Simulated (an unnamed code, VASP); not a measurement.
## Mo3P (I-42m) in two plane-wave programs

Aim: how closely do two programs agree when they are given the same cell, functional and k mesh? The cell is taken from a series of runs on this material, whose earlier steps may have relaxed, scaled, displaced or heated it; both programs get it as it stands.

Main program and level: unnamed code; plane waves, with VASP 6.6.1 beside it; PBEsol.

## (1) The starting structure

It takes space group I-42m (No. 121, tetragonal). Conventional cell: a = 9.805 Å, b = 9.805 Å, c = 4.817 Å, α = 90.00°, β = 90.00°, γ = 90.00°. Mo has 2 P at 2.43 Å nearest. Nearest to Mo lie 4 P at 2.49 Å. Nearest to Mo lie 2 P at 2.51 Å and 1 Mo at 2.56 Å. Nearest to P lie 8 Mo at 2.43 to 2.51 Å. Farther neighbours are not listed.

## (2) the unnamed code: relaxation of cell and atoms, PBEsol

The unnamed code runs on its default PAW (the set named soft_2) files.

The relaxed volume is the usual yardstick between codes: in a stiff, nearly cubic crystal its relative difference is about their pressure difference at one cell divided by the bulk modulus.

input.yaml

```yaml
crystal:
  lattice:
    - [-4.9024038, 4.9024038, 2.4086258]
    - [4.9024038, -4.9024038, 2.4086258]
    - [4.9024038, 4.9024038, -2.4086258]
  atoms:
    - { symbol: Mo, position: [0.53204867, 0.93360809, 1.0] }
    - { symbol: Mo, position: [0.46795133, 0.46795133, 0.40155942] }
    - { symbol: Mo, position: [0.06639191, 0.06639191, 0.59844058] }
    - { symbol: Mo, position: [0.93360809, 0.53204867, 0.0] }
    - { symbol: Mo, position: [0.0, 0.35504464, 0.35504464] }
    - { symbol: Mo, position: [0.35504464, 0.0, 0.35504464] }
    - { symbol: Mo, position: [0.64495536, 0.0, 0.64495536] }
    - { symbol: Mo, position: [0.0, 0.64495536, 0.64495536] }
    - { symbol: Mo, position: [0.32629554, 0.14134609, 1.0] }
    - { symbol: Mo, position: [0.67370446, 0.67370446, 0.81505055] }
    - { symbol: Mo, position: [0.85865391, 0.85865391, 0.18494945] }
    - { symbol: Mo, position: [0.14134609, 0.32629554, 0.0] }
    - { symbol: P, position: [0.5, 0.20840489, 0.70840489] }
    - { symbol: P, position: [0.20840489, 0.5, 0.70840489] }
    - { symbol: P, position: [0.79159511, 0.5, 0.29159511] }
    - { symbol: P, position: [0.5, 0.79159511, 0.29159511] }
basis:
  ecutwfc: 420
  xc_grid: 2
hamiltonian:
  xc: pbesol
kpoints:
  mp_grid: { grid: [9, 9, 9] }
scf:
  occupations: { method: fermi_dirac, width: 0.05 }
  max_iter: 150
output:
  forces: true
  stress: true
relax:
  f_tol: 0.01
  max_steps: 60
  cell: {}
checkpoint:
  write: "../pbesol.run"
  compress: false
  write_wavefunctions: false
  write_every: 100000
```

The run is started by

```sh
$ dft run input.yaml --threads 4 --pin off --max-ram 5652MiB --backend cpu --events-out ev --progress --plain --runs-dir out
```

Numbers of over 12 decimals in the logs are rounded to 6 here.

What it wrote:

```text
Engine: dft, aarch64-unknown-linux-gnu
Pseudopotentials: kind: paw
Pseudopotential: Mo, paw, valence charge 14, recommended cutoff 420 eV (normal), Mo.paw
Pseudopotential: P, paw, valence charge 5, recommended cutoff 420 eV (normal), P.paw
Functional definition: PBEsol
  exchange = pbesol_x
  correlation = pbesol_c
Crystal: 16 atoms, lattice volume = 231.551 Å³
Basis set: ecut = 420 eV, 4541 PW (Γ), exchange–correlation on 100×100×100 points (8 copies of the dense FFT grid, shifted against one another)
Bands: 113, of which v1, the nominal top of the filled ones, is band 94 counted from 1 (93 counted from 0)
Symmetry: 8 space group operations
Space group: I-42m (ITA 121), of the structure as read, at distance tolerance 6.1e-5 Å
k-points: 75 of 729 (time reversal used)
Non-local potential: Mo, projectors of the file, l = 0: 3, l = 1: 2, l = 2: 2, l = 3: 1
Non-local potential: P, projectors of the file, l = 0: 2, l = 1: 2, l = 2: 2
PAW form: soft (Blöchl's): semilocal exchange-correlation on the pseudo side does not see the compensation charge
PAW frozen core: Mo, regenerated for the run's functional, and the local potential with it (the file was generated under x = pbe(κ = 0.804, μ = 0.219515), c = pbe(β = 0.066725))
PAW frozen core: P, regenerated for the run's functional, and the local potential with it (the file was generated under x = pbe(κ = 0.804, μ = 0.219515), c = pbe(β = 0.066725))
PAW one-centre angular grid: Mo, 590 points (default); XC on 64 Gauss nodes
PAW one-centre angular grid: P, 110 points (default); XC on 64 Gauss nodes
Initial density: superposition of atomic densities (neutral atoms: chi_scale 0, normalization atom), corrected by the library's trained network
Initial wavefunctions: pseudopotential atomic-orbital guess
Functional: x = pbesol(κ = 0.804, μ = 0.123457), c = pbesol(β = 0.046)
SCF iter   1: F=—  HF=-61736.495105 eV  |F-HF|=—  |Δ(HF+E_count)|=         —  Δρ=6.48e-3  dr2=1.10e-1  ethr=1.77e-3  ⟨swp⟩=6.0  Hψ=30063  notcnv=0  defer=32
preconditioner: auto → Kerker (q_TF=auto, 2.635 Å⁻¹)  [metal: Δε(μ)=0.002 eV  Ē_g=5.398 eV  σ=0.050 eV  W_gap=0.01  n_scr=58 (ndim 8)  ℏωp=23.4 eV  f_vac=0.000  D(μ)=11.86/eV (n_scr^D=118)]
SCF iter   2: F=—  HF=-61736.483488 eV  |F-HF|=—  |Δ(HF+E_count)|=   1.16e-2  Δρ=3.51e-3  dr2=3.35e-2  ethr=5.83e-5  ⟨swp⟩=1.2  Hψ=9766  notcnv=0  defer=102
SCF iter   3: F=—  HF=-61736.478360 eV  |F-HF|=—  |Δ(HF+E_count)|=   5.13e-3  Δρ=3.94e-4  dr2=1.01e-3  ethr=1.78e-5  ⟨swp⟩=2.0  Hψ=10788  notcnv=0  defer=102
SCF iter   4: F=—  HF=-61736.478181 eV  |F-HF|=—  |Δ(HF+E_count)|=   1.80e-4  Δρ=9.41e-5  dr2=3.92e-5  ethr=5.37e-7  ⟨swp⟩=2.0  Hψ=11647  notcnv=0  defer=102
SCF iter   5: F=—  HF=-61736.478441 eV  |F-HF|=—  |Δ(HF+E_count)|=   2.61e-4  Δρ=2.58e-5  dr2=4.22e-6  ethr=2.08e-8  ⟨swp⟩=2.3  Hψ=10751  notcnv=0  defer=102
SCF iter   6: F=—  HF=-61736.478441 eV  |F-HF|=—  |Δ(HF+E_count)|=   7.34e-7  Δρ=4.87e-6  dr2=1.28e-7  ethr=2.24e-9  ⟨swp⟩=2.0  Hψ=11147  notcnv=0  defer=102
SCF iter   7: F=-61736.478441 eV  HF=-61736.478441 eV  |F-HF|=2.21e-9  |Δ(HF+E_count)|=   2.47e-8  Δρ=1.04e-6  dr2=3.21e-9  ethr=5.32e-11  ⟨swp⟩=4.0  Hψ=26008  notcnv=0
SCF 1 converged in 7 iterations: F = -61736.478441 eV  dr2 = 3.21e-9
  greatest PAW one-centre occupation: 0.999 electrons in one spin orbital (limit 2), on the Mo atom at site 11 (counted from 0), in its partial waves of l = 0
relax step   1: F+E_penalty+E_count = -61736.47844051 eV  Δ(F+E_penalty+E_count) = +0.000e0 eV  max|allowed force component| = 8.186e-2 eV/Å  Δτ_max = 0.0000 Å  P = -4.574 GPa  Ω = 231.551 Å³  (7 SCF iters, dr2 threshold 1.00e-7 eV, accepted)
[...]
relax step   4: F+E_penalty+E_count = -61736.53903475 eV  Δ(F+E_penalty+E_count) = -4.624e-4 eV  max|allowed force component| = 1.226e-2 eV/Å  Δτ_max = 0.0055 Å  P = -0.098 GPa  Ω = 227.676 Å³  energy of the carried Pulay correction = +7.576e-4 eV  (6 SCF iters, dr2 threshold 3.37e-7 eV, accepted)
[...]
relax step   5: F+E_penalty+E_count = -61736.53915084 eV  Δ(F+E_penalty+E_count) = -1.161e-4 eV  max|allowed force component| = 2.352e-3 eV/Å  Δτ_max = 0.0023 Å  P = -0.006 GPa  Ω = 227.582 Å³  energy of the carried Pulay correction = +7.762e-4 eV  (6 SCF iters, dr2 threshold 2.99e-8 eV, accepted)
[...]
relax step   6: F+E_penalty+E_count = -61736.53838776 eV  Δ(F+E_penalty+E_count) = +7.631e-4 eV  max|allowed force component| = 2.371e-3 eV/Å  Δτ_max = 0.0000 Å  P = -0.006 GPa  Ω = 227.582 Å³  stress off target by 3.75e-2 GPa  SCF on the basis re-selected at this cell (its energy is not comparable with the rows above)  (8 SCF iters)
basis re-selected at this cell: Δ(F+E_penalty+E_count) = +7.631e-4 eV, ΔP = -0.000 GPa vs the last step (what re-selecting the basis moved, of the pressure what is left beyond the Pulay correction that the steps carried, after the strain that the cell walked since its last selection, with what the two solves' SCF thresholds leave and, on support functions, any second-order correction that the steps lacked; it is no m [...]
SCF converged after 8 iterations
Free energy (F): -61736.538388 eV
Harris-Foulkes:  -61736.538388 eV  (|F-HF|=7.28e-12)
Internal energy: -61736.444288 eV  (E = F + TS)
E sigma→0 (E₀):  -61736.491338 eV
Entropy (-TS):   -0.094099 eV (-5.881 meV/atom)
Fermi energy:    20.347500 eV
--- Per-component energies (eV) ---
  E_band       = -533.402512
  E_kinetic    = 5619.342521
  E_local      = -10137.723248  (includes V_loc(G=0)·N_el)
  E_nonlocal   = 1869.279211
  E_hartree    = 3449.930756
  E_xc         = -2452.068537
  E_vxc        = -3009.786614  (∫ρ·V_xc dr)
  E_paw        = -39944.234546  (= ΣΔE_a)
  E_vpaw       = -1774.376380  (= ΣTr[D̂ρ^β])
  E_aug_tail   = 0.000485  (compensation charges beyond the density's cutoff)
  E_ewald      = -20143.666907
  E_core_change = 2.695976  (= ΣΔE_core)
  E_smearing   = -0.094099  (= −TS)
  E_closure    = -0.000000  (closes the sum)
  Σ components = -61736.538388   (vs F -61736.538388, Δ=0.00e0)
--- Forces (eV/Å), atoms counted from 1 ---
  atom   1  Mo    -0.00176740     0.00176740    -0.00167334
  atom   2  Mo    -0.00176740    -0.00176740     0.00167334
  atom   3  Mo     0.00176740     0.00176740     0.00167334
  atom   4  Mo     0.00176740    -0.00176740    -0.00167334
  atom   5  Mo    -0.00065965     0.00000000     0.00000000
  atom   6  Mo    -0.00000000    -0.00065965     0.00000000
  atom   7  Mo     0.00000000     0.00065965     0.00000000
  atom   8  Mo     0.00065965     0.00000000     0.00000000
  atom   9  Mo     0.00117432    -0.00117432    -0.00237140
  atom  10  Mo     0.00117432     0.00117432     0.00237140
  atom  11  Mo    -0.00117432    -0.00117432     0.00237140
  atom  12  Mo    -0.00117432     0.00117432    -0.00237140
  atom  13  P      0.00218255     0.00000000     0.00000000
  atom  14  P      0.00000000     0.00218255     0.00000000
  atom  15  P      0.00000000    -0.00218255     0.00000000
  atom  16  P     -0.00218255     0.00000000     0.00000000
  max |Σ_I F_I| component: 8.28e-17 eV/Å
--- Stress (GPa, compression-positive) ---
        0.010027       0.000000       0.000000
       -0.000000       0.010027       0.000000
        0.000000       0.000000      -0.037547
  P = ⅓ Tr σ = -0.0058 GPa (-0.058 kbar)
--- Relaxed structure (5 steps of the walk, 4 accepted, 1 SCFs on fresh bases) ---
  F+E_penalty+E_count = -61736.53838776 eV   max|allowed force component| = 2.371e-3 eV/Å   (the final SCF, on the basis selected at the relaxed cell)
  cell:  # Å, volume = 227.5822 Å³
    - [-4.869321, 4.869321, 2.399614]
    - [4.869321, -4.869321, 2.399614]
    - [4.869321, 4.869321, -2.399614]
  atoms:
    - { symbol: Mo, position: [0.531698, 0.934507, 1.0] }
    - { symbol: Mo, position: [0.468302, 0.468302, 0.402809] }
    - { symbol: Mo, position: [0.065493, 0.065493, 0.597191] }
    - { symbol: Mo, position: [0.934507, 0.531698, 0.0] }
    - { symbol: Mo, position: [2.3550642000795357e-19, 0.355028, 0.355028] }
    - { symbol: Mo, position: [0.355028, 0, 0.355028] }
    - { symbol: Mo, position: [0.644972, 0, 0.644972] }
    - { symbol: Mo, position: [4.060506720130984e-19, 0.644972, 0.644972] }
    - { symbol: Mo, position: [0.325055, 0.140156, 1.0] }
    - { symbol: Mo, position: [0.674945, 0.674945, 0.815101] }
    - { symbol: Mo, position: [0.859844, 0.859844, 0.184899] }
    - { symbol: Mo, position: [0.140156, 0.325055, 0.0] }
    - { symbol: P, position: [0.5, 0.208390, 0.708390] }
    - { symbol: P, position: [0.208390, 0.5, 0.708390] }
    - { symbol: P, position: [0.791610, 0.500000, 0.291610] }
    - { symbol: P, position: [0.500000, 0.791610, 0.291610] }
```

Elapsed: 4.2 min, on 4 threads of Arm Neoverse V2, shared host.

In the SCF lines HF is the Harris–Foulkes energy and dr2 the Hartree energy of the density residual, in eV; the loop may stop once dr2 is under the threshold and the program's other checks hold. Hψ counts applications of the Hamiltonian.

[end of part 1 of 2]

[Lines on the potential files, build, host, timing and source positions are cut from VASP's logs without a mark.]

[Logs are printed without paths, hosts, clocks, repeated set-up lines and the standing remarks that a program may print on its own settings, such as how far it seeks lower states.]

[Hosts, paths, dates, database ids (printed as entryN), source tags and the programs' standing remarks are cut or masked in the printed files.]

[VASP runs that did not converge can be left out without a line of their own.]
